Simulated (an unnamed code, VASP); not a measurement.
# MnBr2: VASP beside the unnamed code, part 3 of 3

Wanted: the spread between two codes on one cell, functional and k mesh.

VASP 6.6.1 and the unnamed code.

So far: The starting structure; the unnamed code: single point, r2SCAN; VASP: single point, r2SCAN; Differences.

## 5. VASP: band structure, r2SCAN

Level of this step: r2SCAN, spin-polarised from a ferromagnetic start; plane waves and PAW (Br, Mn) (VASP).

Levels along a path test the potential and the projectors away from the mesh points.

The input, INCAR:

```
SYSTEM = MnBr2
PREC = Normal
ENCUT = 300
EDIFF = 1E-06
NELM = 120
ISMEAR = 0
SIGMA = 0.05
LREAL = .FALSE.
ALGO = Normal
METAGGA = R2SCAN
LASPH = .TRUE.
NBANDS = 40
ISPIN = 2
MAGMOM = 0 0 0 0 4 4
LMAXMIX = 4
LORBIT = 11
LWAVE = .FALSE.
LCHARG = .TRUE.
IDIPOL = 3
LDIPOL = .TRUE.
DIPOL = 0.5 0.5 0.5
LVHAR = .TRUE.
LVACPOTAV = .TRUE.
LELF = .TRUE.
NEDOS = 1500
```

The input, POSCAR:

```
MnBr2
1.0
    3.8745004650      0.0000000000      0.0000000000
   -1.9372502330      3.3554158300      0.0000000000
    0.0000000000      0.0000000000     24.6119806511
Br Mn
4 2
Direct
    0.0000000000      0.0000000000      0.6952703600
    0.6666666670      0.3333333330      0.5730218690
    0.3333333330      0.6666666670      0.4269781310
    0.0000000000      0.0000000000      0.3047296400
    0.3333333330      0.6666666670      0.6341461140
    0.6666666670      0.3333333330      0.3658538860
```

The input, KPOINTS:

```
Automatic mesh
0
Gamma
9 9 1
0 0 0
```

The input, KPOINTS_OPT:

```
Line mode
14
Line-mode
Reciprocal
  0.00000000   0.00000000   0.00000000 GAMMA
  0.50000000   0.00000000   0.00000000 M

  0.50000000   0.00000000   0.00000000 M
  0.33333333   0.33333333   0.00000000 K

  0.33333333   0.33333333   0.00000000 K
  0.00000000   0.00000000   0.00000000 GAMMA
```

Potentials, in the order of the species: Br and Mn (PBE family, release 64).

On the command line:

```bash
mpirun -np 2 vasp_std
```

Numbers of over 12 decimals in the logs are rounded to 6 here.

The log of the run:

```text
[banner, memory and clock lines left out]
running    2 mpi-ranks, on    1 nodes
[...]
[... a notice as in an earlier step ...]

 LDA part: xc-table for (None), standard interpolation
 POSCAR, INCAR and KPOINTS ok, starting setup
[...]
entering main loop
       N       E                     dE             d eps       ncg     rms          rms(c)
DAV:   1     0.216350576481E+03    0.21635E+03   -0.10979E+04  1920   0.554E+02
DAV:   2    -0.592339513212E+02   -0.27558E+03   -0.24761E+03  2128   0.175E+02
DAV:   3    -0.957991440803E+02   -0.36565E+02   -0.35927E+02  2576   0.712E+01
DAV:   4    -0.972866459976E+02   -0.14875E+01   -0.14822E+01  2368   0.222E+01
[...]
DAV:  25    -0.900213517503E+02    0.14507E-04   -0.20650E-06  2072   0.887E-03    0.172E-03
DAV:  26    -0.900213548244E+02   -0.30741E-05   -0.18641E-06  1952   0.841E-03    0.164E-03
DAV:  27    -0.900213552664E+02   -0.44196E-06   -0.12277E-06  1872   0.690E-03
|                                                                             |
[...]
1 F= -.90021355E+02 E0= -.90021355E+02  d E =-.103893E-10  mag=     9.9999
 Start KPOINTS_OPT (optional k-point list driver)
k-point batch [1-12\42]
       N       E                     dE             ncg
DAV:   1     0.152299666902E+03   -0.39677E+04     1936
DAV:   2    -0.313388384399E+04   -0.32862E+04     2136
DAV:   3    -0.354943915650E+04   -0.41556E+03     2416
DAV:   4    -0.356510725399E+04   -0.15668E+02     2336
DAV:   5    -0.356560267557E+04   -0.49542E+00     2464
DAV:   6    -0.356562802036E+04   -0.25345E-01     2648
DAV:   7    -0.356562869998E+04   -0.67962E-03     2560
DAV:   8    -0.356562872749E+04   -0.27504E-04     2304
DAV:   9    -0.356562872845E+04   -0.96188E-06     1560
[...]
k-point batch [37-42\42]
       N       E                     dE             ncg
DAV:   1     0.475131320199E+04   -0.47314E+03      960
DAV:   2     0.305319629635E+04   -0.16981E+04     1080
DAV:   3     0.283652164423E+04   -0.21667E+03     1192
DAV:   4     0.282855393190E+04   -0.79677E+01     1168
DAV:   5     0.282831808114E+04   -0.23585E+00     1272
DAV:   6     0.282830712702E+04   -0.10954E-01     1336
DAV:   7     0.282830680964E+04   -0.31739E-03     1280
DAV:   8     0.282830679763E+04   -0.12002E-04     1128
DAV:   9     0.282830679735E+04   -0.28016E-06      784
```

Hardware: 2 MPI ranks of Intel Xeon Platinum 8375C at 2.90GHz (Ice Lake), shared host.

OUTCAR, selected parts (step 5):

```text
  Total       -0.1641519     -0.1641519     -0.0662732      0.0000000     -0.0000000     -0.0000000
  in kB       -0.8219546     -0.8219546     -0.3318486      0.0000000     -0.0000000     -0.0000000
  external PRESSURE =      -0.6585859 kB  Pullay stress =       0.0000000 kB

 POSITION                                       TOTAL-FORCE (eV/Angst)
 -----------------------------------------------------------------------------------
      0.00000      0.00000     17.11198         0.000000      0.000000     -0.003457
      1.93725      1.11847     14.10320         0.000000      0.000000     -0.006996
     -0.00000      2.23694     10.50878         0.000000     -0.000000      0.006996
      0.00000      0.00000      7.50000         0.000000     -0.000000      0.003457
     -0.00000      2.23694     15.60759        -0.000000      0.000000     -0.002769
      1.93725      1.11847      9.00439        -0.000000      0.000000      0.002769
 -----------------------------------------------------------------------------------
    total drift:                                0.000000      0.000000      0.000000

  FREE ENERGIE OF THE ION-ELECTRON SYSTEM (eV)
  ---------------------------------------------------
  free  energy   TOTEN  =       -90.0213552664 eV

  energy  without entropy=      -90.0213552664  energy(sigma->0) =      -90.02135527

 magnetization (x)
# of ion       s       p       d       tot
------------------------------------------
    1        0.008   0.069   0.005   0.082
    2        0.008   0.069   0.005   0.083
    3        0.008   0.069   0.005   0.083
    4        0.008   0.069   0.005   0.082
    5        0.040   0.025   4.449   4.514
    6        0.040   0.025   4.449   4.514
--------------------------------------------------
tot          0.113   0.325   8.919   9.358

[... 1 part as in an earlier step ...]

[... 2 further parts left out ...]
[key lines of the parts left out:]
E-fermi :  -2.5800
```

With spin, VASP writes an ELF for each channel.

## 6. The unnamed code: band structure, r2SCAN

The same cell, functional, mesh and smearing now go to the unnamed code, which takes its cutoff from its data sets.

The input, input.yaml:

```yaml
crystal:
  lattice:
    - [3.874500465, 0.0, 0.0]
    - [-1.937250233, 3.35541583, 0.0]
    - [0.0, 0.0, 24.6119806511]
  atoms:
    - { symbol: Br, position: [0.0, 0.0, 0.69527036] }
    - { symbol: Br, position: [0.666666667, 0.333333333, 0.573021869] }
    - { symbol: Br, position: [0.333333333, 0.666666667, 0.426978131] }
    - { symbol: Br, position: [0.0, 0.0, 0.30472964] }
    - { symbol: Mn, position: [0.333333333, 0.666666667, 0.634146114], spin: 4.0 }
    - { symbol: Mn, position: [0.666666667, 0.333333333, 0.365853886], spin: 4.0 }
hamiltonian:
  xc: r2scan
  pseudopotentials: { kind: paw }
magnetization:
  spin_polarized: true
kpoints:
  mp_grid: { grid: [9, 9, 1] }
  band_path:
    path:
      - [0.0, 0.0, 0.0]
      - [0.03846, 0.0, 0.0]
      - [0.07692, 0.0, 0.0]
      - [0.15385, 0.0, 0.0]
      - [0.19231, 0.0, 0.0]
      - [0.26923, 0.0, 0.0]
      - [0.30769, 0.0, 0.0]
      - [0.34615, 0.0, 0.0]
      - [0.42308, 0.0, 0.0]
      - [0.46154, 0.0, 0.0]
      - [0.5, 0.0, 0.0]
      - [0.48718, 0.02564, 0.0]
      - [0.47436, 0.05128, 0.0]
      - [0.44872, 0.10256, 0.0]
      - [0.4359, 0.12821, 0.0]
      - [0.41026, 0.17949, 0.0]
      - [0.39744, 0.20513, 0.0]
      - [0.37179, 0.25641, 0.0]
      - [0.35897, 0.28205, 0.0]
      - [0.34615, 0.30769, 0.0]
      - [0.33333, 0.33333, 0.0]
      - [0.30769, 0.30769, 0.0]
      - [0.25641, 0.25641, 0.0]
      - [0.23077, 0.23077, 0.0]
      - [0.20513, 0.20513, 0.0]
      - [0.15385, 0.15385, 0.0]
      - [0.12821, 0.12821, 0.0]
      - [0.07692, 0.07692, 0.0]
      - [0.05128, 0.05128, 0.0]
      - [0.0, 0.0, 0.0]
    npoints: 1
scf:
  occupations: { method: gaussian, width: 0.05 }
  n_extra_bands: 15
efield:
  axis: 3
  dipole_correction: true
  ramp_width: 0.04
output:
  forces: true
  eigenvalues: true
```

On the command line:

```bash
dft run input.yaml --threads 4 --pin off --max-ram 9216MiB --backend cpu --events-out ev --progress --plain --runs-dir out
```

The log of the run:

```text
[...]
Crystal: 6 atoms, lattice volume = 319.970 Å³
Basis set: ecut = 500 eV, 8063 PW (Γ), exchange–correlation on 120×120×720 points (64 copies of the dense FFT grid, shifted against one another)
Bands: 44, of which v1, the nominal top of the filled ones, is band 29 counted from 1 (28 counted from 0)
[...]
k-point 1 ↑: bands = [... 25 lower, -2.6307, -2.5540, -2.4576, -2.4311, -2.4283, -1.3901, -1.3617, -1.1377, ... 11 higher]
  k-point 2 ↑: bands = [... 25 lower, -2.8005, -2.7648, -2.6083, -2.6059, -2.5746, -1.8058, -1.6041, -1.2181, ... 11 higher]
  k-point 11 ↓: bands = [... 25 lower, 2.2318, 2.4076, 2.4113, 2.4113, 2.4143, 2.9146, 2.9713, 2.9714, ... 11 higher]
[key lines of the parts left out:]
SCF converged after 23 iterations
Magnetization: 10.0000 μB (34.0000 up, 24.0000 down)
Free energy (F): -18986.820369 eV
Fermi energy:    0.264551 eV
Dipole field:    D = 0.000000 V/Å  (p = 0.000000 e·Å, saw-weighted, corrected)
Work function:   Φ+ = 5.2080 eV   Φ− = 5.2080 eV
```

It took 36 s on 4 threads of Intel Xeon Platinum 8488C (Sapphire Rapids), shared host; peak memory 1.6 GiB.

## 7. Side by side

Compared:

| quantity | unnamed code | VASP | difference |
| --- | --- | --- | --- |
| total moment (μB) | 10.00 | 10.00 | 0.00 |
| moment on Mn5 (μB) | 4.52 | 4.51 | +0.01 |
| moment on Mn6 (μB) | 4.52 | 4.51 | +0.01 |
| moment on Br2 (μB) | 0.09 | 0.08 | 0.00 |
| moment on Br3 (μB) | 0.09 | 0.08 | 0.00 |
| moment on Br1 (μB) | 0.09 | 0.08 | 0.00 |
| moment on Br4 (μB) | 0.09 | 0.08 | 0.00 |

At this near-relaxed geometry the largest component of a force difference is 12 meV/Å.

## 8. Summary of results

```
difference in gap on the k mesh (single point, r2SCAN) : 0.014 eV
difference in moment on Mn5 (band structure, r2SCAN)   : 0.0100 μB
```

What this shows: The difference in gap on the k mesh is 0.014 eV (single point, r2SCAN), within the 0.08 eV picked in this series as the mark of a large difference. Differences of this kind measure data sets and numerical settings, not the functional's error against experiment.

[Lines on the potential files, build, host, timing and source positions are cut from VASP's logs without a mark.]

[Logs are printed without paths, hosts, clocks, repeated set-up lines and the standing remarks that a program may print on its own settings, such as how far it seeks lower states.]

[Hosts, paths, dates, database ids (printed as entryN), source tags and the programs' standing remarks are cut or masked in the printed files.]
